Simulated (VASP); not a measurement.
# Adsorption of SO2 on the (1 1 1) face of CuI, part 2 of 10

Wanted: the adsorption energy and geometry of SO2 on the (1 1 1) face of CuI. The molecule starts over a top site, tilted. The start is a cell from a database of measured crystal structures.

VASP 6.6.1, plane waves and PAW; the level of theory is named at each step.

So far. Step 2 (Relaxing the slab): The run ended after 13 ionic steps, 0.232 eV below its first step, once the forces on the free atoms met EDIFFG = -0.03.

The database entry behind the starting cell differs from later determinations by our own check (about 0.15 % long (mineral sample)), so it need not match the best structure at ambient conditions.

## Step 3: Potential and states of the slab

Level of this step: RPBE; plane waves and PAW (Cu, I) (VASP).

A static run writes the electrostatic potential without exchange and correlation (LVHAR), which is flat in the vacuum and gives the level to count from. The dipole correction cancels the field that unlike faces would set up across the vacuum.

INCAR reads:

```
SYSTEM = CuI
PREC = Normal
ENCUT = 400
EDIFF = 1E-06
NELM = 120
ISMEAR = 0
SIGMA = 0.05
LREAL = Auto
ALGO = Fast
GGA = RP
NBANDS = 109
LORBIT = 11
LWAVE = .FALSE.
LCHARG = .TRUE.
IDIPOL = 3
LDIPOL = .TRUE.
DIPOL = 0.5 0.5 0.424
LVHAR = .TRUE.
LVACPOTAV = .TRUE.
LELF = .TRUE.
NEDOS = 1500
```

POSCAR reads:

```
CuI
1.0
    8.5743768287      0.0000000000      0.0000000000
   -4.2871884143      7.4256281552      0.0000000000
    0.0000000000      0.0000000000     23.8015933526
Cu I
8 8
Direct
    0.5000000000      0.0000000000      0.3243480300
    0.5000000000      0.5000000000      0.3243480300
    0.0000000000      0.0000000000      0.3243480300
    0.0000000000      0.5000000000      0.3243480300
    0.6666666700      0.8333333300      0.4909666777
    0.6666666700      0.3333333300      0.4909666777
    0.1666666700      0.8333333300      0.4909666777
    0.1666666700      0.3333333300      0.4909666777
    0.1666666700      0.8333333300      0.3611152600
    0.1666666700      0.3333333300      0.3611152600
    0.6666666700      0.8333333300      0.3611152600
    0.6666666700      0.3333333300      0.3611152600
    0.3333333300      0.6666666700      0.5182824292
    0.3333333300      0.1666666700      0.5182824292
    0.8333333300      0.6666666700      0.5182824292
    0.8333333300      0.1666666700      0.5182824292
```

KPOINTS reads:

```
Automatic mesh
0
Gamma
2 2 1
0 0 0
```

Potentials, in the order of the species: Cu and I (PBE family, release 64).

On the command line:

```console
$ mpirun -np 4 vasp_std
```

Log:

```text
[banner, memory and clock lines left out]
running    4 mpi-ranks, on    1 nodes
 distrk:  each k-point on    4 cores,    1 groups
 distr:  one band on    1 cores,    4 groups

 POSCAR found type information on POSCAR CuI
 POSCAR found :  2 types and      16 ions
 [... a notice as in an earlier step ...]

 LDA part: xc-table for (Slater+PW92), standard interpolation
|                                                                             |
|           W    W    AA    RRRRR   N    N  II  N    N   GGGG   !!!           |
|           W    W   A  A   R    R  NN   N  II  NN   N  G    G  !!!           |
|           W    W  A    A  R    R  N N  N  II  N N  N  G       !!!           |
|           W WW W  AAAAAA  RRRRR   N  N N  II  N  N N  G  GGG   !            |
|           WW  WW  A    A  R   R   N   NN  II  N   NN  G    G                |
|           W    W  A    A  R    R  N    N  II  N    N   GGGG   !!!           |
|                                                                             |
|     The number of bands has been changed from the values supplied in        |
|     The orbitals not found in the WAVECAR file will be initialized with     |
|     random numbers, which is usually adequate. For correlated               |
|     calculations, however, you should redo the groundstate calculation.     |
|     I found NBANDS = 109. Now, NBANDS = 112.                                |
|                                                                             |

 POSCAR, INCAR and KPOINTS ok, starting setup
 FFT: planning ... GRIDC
 FFT: planning ... GRID_SOFT
 FFT: planning ... GRID
 WAVECAR not read
 entering main loop
       N       E                     dE             d eps       ncg     rms          rms(c)
DAV:   1     0.105904851703E+04    0.10590E+04   -0.40277E+04   448   0.823E+02
DAV:   2     0.994121990605E+02   -0.95964E+03   -0.87492E+03   472   0.227E+02
DAV:   3    -0.273663257537E+02   -0.12678E+03   -0.12340E+03   600   0.102E+02
DAV:   4    -0.385137767229E+02   -0.11147E+02   -0.11085E+02   648   0.324E+01
DAV:   5    -0.389192032259E+02   -0.40543E+00   -0.40514E+00   664   0.575E+00    0.123E+01
RMM:   6    -0.377344776710E+02    0.11847E+01   -0.15100E+01   535   0.223E+01    0.773E+00
RMM:   7    -0.372781316006E+02    0.45635E+00   -0.40030E+00   568   0.133E+01    0.451E+00
RMM:   8    -0.373192868101E+02   -0.41155E-01   -0.11065E+00   641   0.240E+00    0.995E-01
RMM:   9    -0.373028623470E+02    0.16424E-01   -0.15175E-01   587   0.213E+00    0.638E-01
RMM:  10    -0.372970839679E+02    0.57784E-02   -0.64866E-02   597   0.108E+00    0.237E-01
RMM:  11    -0.372970811333E+02    0.28346E-05   -0.19430E-02   640   0.365E-01    0.289E-01
RMM:  12    -0.372970123588E+02    0.68775E-04   -0.26864E-03   705   0.160E-01    0.367E-01
RMM:  13    -0.372965821841E+02    0.43017E-03   -0.18841E-03   603   0.218E-01    0.441E-01
RMM:  14    -0.372964590578E+02    0.12313E-03   -0.11808E-03   603   0.820E-02    0.674E-01
RMM:  15    -0.372964983853E+02   -0.39328E-04   -0.22626E-04   665   0.509E-02    0.114E+00
RMM:  16    -0.372964227687E+02    0.75617E-04   -0.23767E-03   670   0.202E-01    0.543E-01
RMM:  17    -0.372972309568E+02   -0.80819E-03   -0.15722E-03   680   0.142E-01    0.171E+00
RMM:  18    -0.372971154209E+02    0.11554E-03   -0.10676E-03   616   0.150E-01    0.750E-01
RMM:  19    -0.372972373671E+02   -0.12195E-03   -0.56336E-04   593   0.747E-02    0.156E-01
RMM:  20    -0.372977024801E+02   -0.46511E-03   -0.11008E-04   637   0.357E-02    0.105E-01
RMM:  21    -0.372981576472E+02   -0.45517E-03   -0.65283E-05   603   0.199E-02    0.112E-01
RMM:  22    -0.372983380867E+02   -0.18044E-03   -0.38463E-05   626   0.253E-02    0.174E-02
RMM:  23    -0.372984051632E+02   -0.67076E-04   -0.14311E-05   582   0.143E-02    0.430E-02
RMM:  24    -0.372984218595E+02   -0.16696E-04   -0.42396E-06   499   0.685E-03    0.256E-02
RMM:  25    -0.372984570199E+02   -0.35160E-04   -0.21241E-06   479   0.690E-03    0.227E-03
RMM:  26    -0.372984617515E+02   -0.47316E-05   -0.87563E-07   453   0.510E-03    0.493E-04
RMM:  27    -0.372984722098E+02   -0.10458E-04   -0.72621E-07   464   0.373E-03    0.228E-03
RMM:  28    -0.372984734044E+02   -0.11946E-05   -0.49834E-07   454   0.403E-03    0.951E-04
RMM:  29    -0.372984751010E+02   -0.16966E-05   -0.13971E-07   423   0.187E-03    0.540E-04
RMM:  30    -0.372984757318E+02   -0.63078E-06   -0.85039E-08   407   0.161E-03
|                                                                             |
|           W    W    AA    RRRRR   N    N  II  N    N   GGGG   !!!           |
|           W    W   A  A   R    R  NN   N  II  NN   N  G    G  !!!           |
|           W    W  A    A  R    R  N N  N  II  N N  N  G       !!!           |
|           W WW W  AAAAAA  RRRRR   N  N N  II  N  N N  G  GGG   !            |
|           WW  WW  A    A  R   R   N   NN  II  N   NN  G    G                |
|           W    W  A    A  R    R  N    N  II  N    N   GGGG   !!!           |
|                                                                             |
|     Did not find any points to average over, which means that no vacuum     |
|     field-free region was found. Please increase the size of  your cell     |
|     in the dimension of the dipole correction to obtain accurate            |
|     workfunction values.                                                    |
|                                                                             |

   1 F= -.37298476E+02 E0= -.37298476E+02  d E =-.114059E-10
```

Elapsed: 80 s, on 4 MPI ranks of Intel Xeon Platinum 8259CL at 2.50GHz (Skylake/Cascade Lake), shared host; peak memory 1.1 GiB; 5.3 min of CPU time.

From OUTCAR (step 3):

```text
The static configuration has the point symmetry C_3v.

 Found      2 irreducible k-points:

   k-points           NKPTS =      2   k-points in BZ     NKDIM =      2   number of bands    NBANDS=    112

   NELECT =     144.0000    total number of electrons

 dipolmoment           0.000000      0.000000      0.598157 electrons x Angstroem

 E-fermi :  -1.1117

 k-point     1 :       0.0000    0.0000    0.0000
  band No.  band energies     occupation
    ...
     68      -2.3918      2.00000
     69      -2.3058      2.00000
     70      -2.3058      2.00000
     71      -1.3404      2.00000
     72      -1.3404      2.00000
     73      -0.6365      0.00000
     74       0.0104      0.00000
     75       0.0104      0.00000
     76       0.0104      0.00000
     77       0.6791      0.00000
    ...

 k-point     2 :       0.5000    0.0000    0.0000
  band No.  band energies     occupation
    ...
     68      -2.4005      2.00000
     69      -2.3638      2.00000
     70      -2.3638      2.00000
     71      -1.9078      2.00000
     72      -1.9078      2.00000
     73      -0.0744      0.00000
     74      -0.0744      0.00000
     75       0.2396      0.00000
     76       0.2396      0.00000
     77       1.6146      0.00000
    ...

  Total        4.8148376      4.8148376     -2.0586669      0.0000000      0.0000000      0.0000000
  in kB        5.0903826      5.0903826     -2.1764809      0.0000000      0.0000000      0.0000000
  external PRESSURE =       2.6680948 kB  Pullay stress =       0.0000000 kB

 POSITION                                       TOTAL-FORCE (eV/Angst)
 -----------------------------------------------------------------------------------
      4.28719      0.00000      7.72000        -0.000000      0.000000      0.616593
      2.14359      3.71281      7.72000        -0.000000      0.000000      0.616593
      0.00000      0.00000      7.72000        -0.000000      0.000000      0.616593
     -2.14359      3.71281      7.72000        -0.000000      0.000000      0.616593
      2.14359      6.18802     11.68579         0.000000     -0.000000      0.025114
      4.28719      2.47521     11.68579        -0.000000     -0.000000      0.025114
     -2.14359      6.18802     11.68579         0.000000     -0.000000      0.025114
      0.00000      2.47521     11.68579         0.000000     -0.000000      0.025114
     -2.14359      6.18802      8.59512        -0.000000      0.000000     -0.662370
      0.00000      2.47521      8.59512        -0.000000      0.000000     -0.662370
      2.14359      6.18802      8.59512         0.000000      0.000000     -0.662370
      4.28719      2.47521      8.59512        -0.000000      0.000000     -0.662370
     -0.00000      4.95042     12.33595        -0.000000      0.000000      0.020663
      2.14359      1.23760     12.33595        -0.000000     -0.000000      0.020663
      4.28719      4.95042     12.33595         0.000000     -0.000000      0.020663
      6.43078      1.23760     12.33595         0.000000      0.000000      0.020663
 -----------------------------------------------------------------------------------
    total drift:                               -0.000118      0.000136     -0.019171

  FREE ENERGIE OF THE ION-ELECTRON SYSTEM (eV)
  ---------------------------------------------------
  free  energy   TOTEN  =       -37.2984757318 eV

  energy  without entropy=      -37.2984757318  energy(sigma->0) =      -37.29847573

 vacuum level on the upper side and lower side of the slab         3.444         1.743

 total charge
# of ion       s       p       d       tot
------------------------------------------
    1        0.310   0.194   9.355   9.859
    2        0.310   0.194   9.355   9.859
    3        0.310   0.194   9.355   9.859
    4        0.310   0.194   9.355   9.859
    5        0.332   0.246   9.331   9.909
    6        0.332   0.246   9.331   9.909
    7        0.332   0.246   9.331   9.909
    8        0.332   0.246   9.331   9.909
    9        1.500   2.753   0.042   4.296
   10        1.500   2.753   0.042   4.296
   11        1.500   2.753   0.042   4.296
   12        1.500   2.753   0.042   4.296
   13        1.491   2.796   0.044   4.332
   14        1.491   2.796   0.044   4.332
   15        1.491   2.796   0.044   4.332
   16        1.491   2.796   0.044   4.332
--------------------------------------------------
tot         14.536  23.956  75.088 113.579

[... 6 parts as in an earlier step ...]

[... 2 further parts left out ...]
```

Numbers from this step:

| Quantity | Value |
| --- | --- |
| electronic cycles | 30 |
| Fermi energy | -1.112 eV |
| dipole moment | 0, 0, 0.5982 e·Å |
| vacuum levels | 3.444, 1.743 eV |
| ionisation potentials of the upper and lower face | 4.784, 3.083 eV |
| electron affinities of the upper and lower face | 4.080, 2.380 eV |
| gap on the k-mesh | 0.7039 eV |
| least direct gap on the k-mesh | 0.7039 eV |

The density of states has structure finer than the step of the table below, so its rows give means over 1 eV, whole bins alone (the curve runs from -12.0 to 7.65 eV). Peaks (eV: height): total -4.2: 63.1, -2.4: 129, -1.7: 77.2, -1.0: 70.9; Cu s 1.3: 4.23, 1.6: 4.87, 3.0: 6.24, 3.2: 5.54; Cu p 4.8: 3.70, 5.3: 4.12, 5.8: 5.68, 6.1: 2.68; Cu d -2.4: 119, -1.7: 69.7, -1.3: 38.0, -1.0: 49.6; I s 1.3: 0.843, 3.0: 1.00, 3.2: 1.78, 5.3: 1.17.

Means over bins of 0.077 eV. The density of states by energy, zero at the valence-band top; means over each step; values in states/eV/cell:

```tsv
energy (eV)	total	Cu s	Cu p	Cu d	I s	I p
-7	0	0	0	0	0	0
-6	3.81	0.475	0.0558	0.108	0.00943	1.37
-5	14.7	1.27	0.256	1.21	0.0855	5.42
-4	20.0	0.141	0.610	4.59	0.0208	7.80
-3	11.6	0.0388	0.134	4.20	0.0286	3.53
-2	53.4	0.230	0.178	47.3	0.0733	0.981
-1	23.0	0.231	0.336	16.4	0.0705	2.76
0	1.33	0	0.0396	0.773	2.8e-6	0.311
1	5.20	0.835	0.188	0.216	0.152	0.628
2	3.80	0.665	0.209	0.0492	0.0978	0.306
3	12.4	1.72	0.692	0.398	0.423	0.842
4	11.5	0.373	0.630	0.233	0.114	0.540
5	24.5	0.637	1.47	0.480	0.223	1.39
6	18.6	0.144	1.53	0.370	0.125	0.674
7	3.92	0.0185	0.113	0.0517	0.0164	0.138
```

Zero at the Fermi level. The planar average of the electrostatic potential by height:

```tsv
height (Å)	planar average of the electrostatic potential (eV)
0.0	2.86
0.5	2.86
1.0	2.86
1.5	2.86
2.0	2.86
2.5	2.86
3.0	2.86
3.5	2.85
4.0	2.85
4.5	2.85
5.0	2.84
5.5	2.80
6.0	2.67
6.5	2.20
7.0	-0.0246
7.5	-4.89
8.0	-11.5
8.5	-14.3
9.0	-9.41
9.5	-0.153
10.0	2.78
10.5	2.95
11.0	0.264
11.5	-6.73
12.0	-14.9
12.5	-12.8
13.0	-3.66
13.5	2.85
14.0	4.15
14.5	4.46
15.0	4.53
15.5	4.55
16.0	4.55
16.5	4.56
17.0	4.56
17.5	4.56
18.0	4.56
18.5	4.56
19.0	4.56
19.5	4.56
20.0	4.56
20.5	4.56
21.0	4.56
21.5	4.56
22.0	3.43
22.5	2.86
23.0	2.86
23.5	2.86
```

Density of states in the PAW spheres, an atom over height of the layer and energy from the Fermi level.

Values in states/eV, 22 rows by 4 columns, each cell a mean:
```
 0.1  0.1  0.0  0.0
 0.0  0.0  0.1  0.0
 0.0  0.0  0.3  0.1
 0.0  0.0  1.1  0.3
 0.4  0.2  3.3  0.5
 1.2  0.4  5.4  0.4
 3.0  0.4  9.9  0.1
 5.8  0.2  0.9  0.0
11.5  0.1  0.1  0.0
 0.1  0.0  0.7  1.2
 0.1  0.0  0.8  1.1
 0.0  0.1  1.0  1.2
 0.9  1.8  0.7  1.0
 0.8  1.3  0.2  0.2
 0.5  1.2  0.4  0.7
 0.4  0.7  0.2  0.4
 0.3  0.6  0.0  0.0
 0.1  0.3  0.0  0.0
 0.0  0.0  0.0  0.0
 0.0  0.0  0.0  0.0
 0.0  0.0  0.0  0.0
 0.0  0.0  0.0  0.0
```
Columns: height of the layer (Å) from 7.7 to 12.3 (not evenly spaced); rows upwards: energy from the Fermi level (eV) from -7.9 to 0.5.

Force by atom:

```tsv
atom	x (eV/Å)	y (eV/Å)	z (eV/Å)	size
Cu1	0.000	0.000	0.617	0.617
Cu2	0.000	0.000	0.617	0.617
Cu3	0.000	0.000	0.617	0.617
Cu4	0.000	0.000	0.617	0.617
Cu5	0.000	0.000	0.025	0.025
Cu6	0.000	0.000	0.025	0.025
Cu7	0.000	0.000	0.025	0.025
Cu8	0.000	0.000	0.025	0.025
I9	0.000	0.000	-0.662	0.662
I10	0.000	0.000	-0.662	0.662
I11	0.000	0.000	-0.662	0.662
I12	0.000	0.000	-0.662	0.662
I13	0.000	0.000	0.021	0.021
I14	0.000	0.000	0.021	0.021
I15	0.000	0.000	0.021	0.021
I16	0.000	0.000	0.021	0.021
```

Valence density in the ca plane at fractional y = 0.333, with atoms of Cu and I within 0.2 Å of it. It is the smooth field of the valence electrons, not physical close to the nuclei.

Ten steps, logarithmic in the rise over the least value, from '0' (0 e/Å³) to '9' (15 e/Å³), each cell a mean:
```
22222222222222222222333332222233333332222222
22222222222222222222333322222233333332222222
22222222222222222222333332222233333332222222
22222222222222222222333333322233333332222222
22222222222222222223333443332333333322222222
22222222222222222223344444333335543322222222
22222222222222222223344334433358874322222222
22222222222222222223343014433369984322222222
22222222222222222223344334433357864322222222
22222222222222222223344444333334543322222222
22222222222222222223333433332233333322222222
22222222222222222222333333222233333332222222
22222222222222222222333332222233333332222222
22222222222222222222333332222233333332222222
22222222222222222222333333222233333332222222
22222222222222222222333333322233333332222222
22222222222222222223334444333334433322222222
22222222222222222223344444433347763322222222
22222222222222222223343124433369984322222222
22222222222222222223343224433358974322222222
22222222222222222223344444333346753322222222
22222222222222222223334443332333333322222222
22222222222222222222333333322233333332222222
```
Columns run along c (16.0 Å, from fractional 0.01 to 0.68 of the cell), rows up along a (8.6 Å). Atoms in or near the plane, at fractional coordinates: Cu at (0.49, 0.67), Cu at (0.49, 0.17), I at (0.36, 0.17), I at (0.36, 0.67).

Electrostatic potential energy in the ca plane at fractional y = 0.333, with atoms of Cu and I within 0.2 Å of it. With pseudopotentials it is smooth inside the atoms' cores, unlike the true potential.

Values in eV, 12 rows by 16 columns, each cell a mean:
```
  2   2   2   2   1  -1   0   2   2   0  -3   1   3   3   3   3
  2   2   2   2   1   0  -1   1   2   0  -2   2   3   3   3   3
  2   2   2   2   2  -2 -22  -8   1  -8  -3   2   3   3   3   3
  2   2   2   2   2 -13 -51 -31  -3 -38 -19   2   3   3   3   3
  2   2   2   2   2 -10 -49 -27  -2 -32 -15   2   3   3   3   3
  2   2   2   2   2  -1 -10  -3   1  -2  -1   2   3   3   3   3
  2   2   2   2   1  -1   0   2   2   0  -3   1   3   3   3   3
  2   2   2   2   1   0  -1   1   2   0  -2   2   3   3   3   3
  2   2   2   2   2  -2 -22  -8   1  -8  -3   2   3   3   3   3
  2   2   2   2   2 -13 -51 -31  -3 -38 -19   2   3   3   3   3
  2   2   2   2   2 -10 -48 -26  -2 -31 -15   2   3   3   3   3
  2   2   2   2   2  -1 -11  -3   1  -3  -1   2   3   3   3   3
```
Columns run along c (16.0 Å, from fractional 0.09 to 0.76 of the cell; values clipped at the 3rd and 97th percentile), rows up along a (8.6 Å). Atoms in or near the plane, at fractional coordinates: Cu at (0.49, 0.67), Cu at (0.49, 0.17), I at (0.36, 0.17), I at (0.36, 0.67).

ELF in the ca plane at fractional y = 0.333, with atoms of Cu and I within 0.2 Å of it. It is the smooth field of the valence electrons, not physical close to the nuclei.

Values, 12 rows by 16 columns, each cell a mean:
```
0.00 0.00 0.00 0.00 0.00 0.02 0.08 0.16 0.20 0.09 0.08 0.52 0.72 0.56 0.15 0.01
0.00 0.00 0.00 0.00 0.00 0.02 0.08 0.19 0.32 0.19 0.08 0.46 0.67 0.50 0.12 0.01
0.00 0.00 0.00 0.00 0.00 0.01 0.13 0.57 0.82 0.72 0.15 0.17 0.25 0.15 0.02 0.00
0.00 0.00 0.00 0.00 0.00 0.02 0.23 0.75 0.69 0.85 0.23 0.05 0.14 0.08 0.01 0.00
0.00 0.00 0.00 0.00 0.00 0.02 0.21 0.74 0.76 0.84 0.21 0.08 0.15 0.08 0.01 0.00
0.00 0.00 0.00 0.00 0.00 0.01 0.10 0.44 0.74 0.61 0.12 0.23 0.36 0.23 0.04 0.00
0.00 0.00 0.00 0.00 0.00 0.02 0.08 0.16 0.20 0.09 0.08 0.52 0.72 0.56 0.15 0.01
0.00 0.00 0.00 0.00 0.00 0.02 0.08 0.19 0.32 0.19 0.08 0.46 0.67 0.50 0.12 0.01
0.00 0.00 0.00 0.00 0.00 0.01 0.13 0.57 0.82 0.72 0.15 0.17 0.25 0.15 0.02 0.00
0.00 0.00 0.00 0.00 0.00 0.02 0.23 0.75 0.69 0.85 0.23 0.05 0.14 0.08 0.01 0.00
0.00 0.00 0.00 0.00 0.00 0.02 0.21 0.74 0.76 0.84 0.21 0.08 0.15 0.08 0.01 0.00
0.00 0.00 0.00 0.00 0.00 0.01 0.10 0.44 0.74 0.61 0.12 0.23 0.36 0.23 0.04 0.00
```
Columns run along c (16.0 Å, from fractional 0.01 to 0.68 of the cell), rows up along a (8.6 Å). Atoms in or near the plane, at fractional coordinates: Cu at (0.49, 0.67), Cu at (0.49, 0.17), I at (0.36, 0.17), I at (0.36, 0.67).

The map of layer states is cut here 0.5 eV above the Fermi level, so it leaves out the states above that.

The vacuum level lies 4.78 eV above the highest filled level at the upper face; the two faces differ by 1.70 eV, the step that the slab's dipole of 0.598 e·Å makes.

VASP counts the dipole in electrons times Å, so a positive number points the physical dipole along −c.

The program found no field-free point at its default tolerance, but its printed level agrees with the flat part of the planar average.

(Continued in part 3 of 10.)

[Lines on the potential files, build, host, timing and source positions are cut from VASP's logs without a mark.]

[Logs are printed without paths, hosts, clocks, repeated set-up lines and the standing remarks that a program may print on its own settings, such as how far it seeks lower states.]

[Hosts, paths, dates, database ids (printed as entryN), source tags and the programs' standing remarks are cut or masked in the printed files.]

[Runs that stopped without an error message from VASP are left out.]

[In band tables of VASP the shares of atoms and orbitals are scaled to a sum of 1 inside the atoms' spheres.]
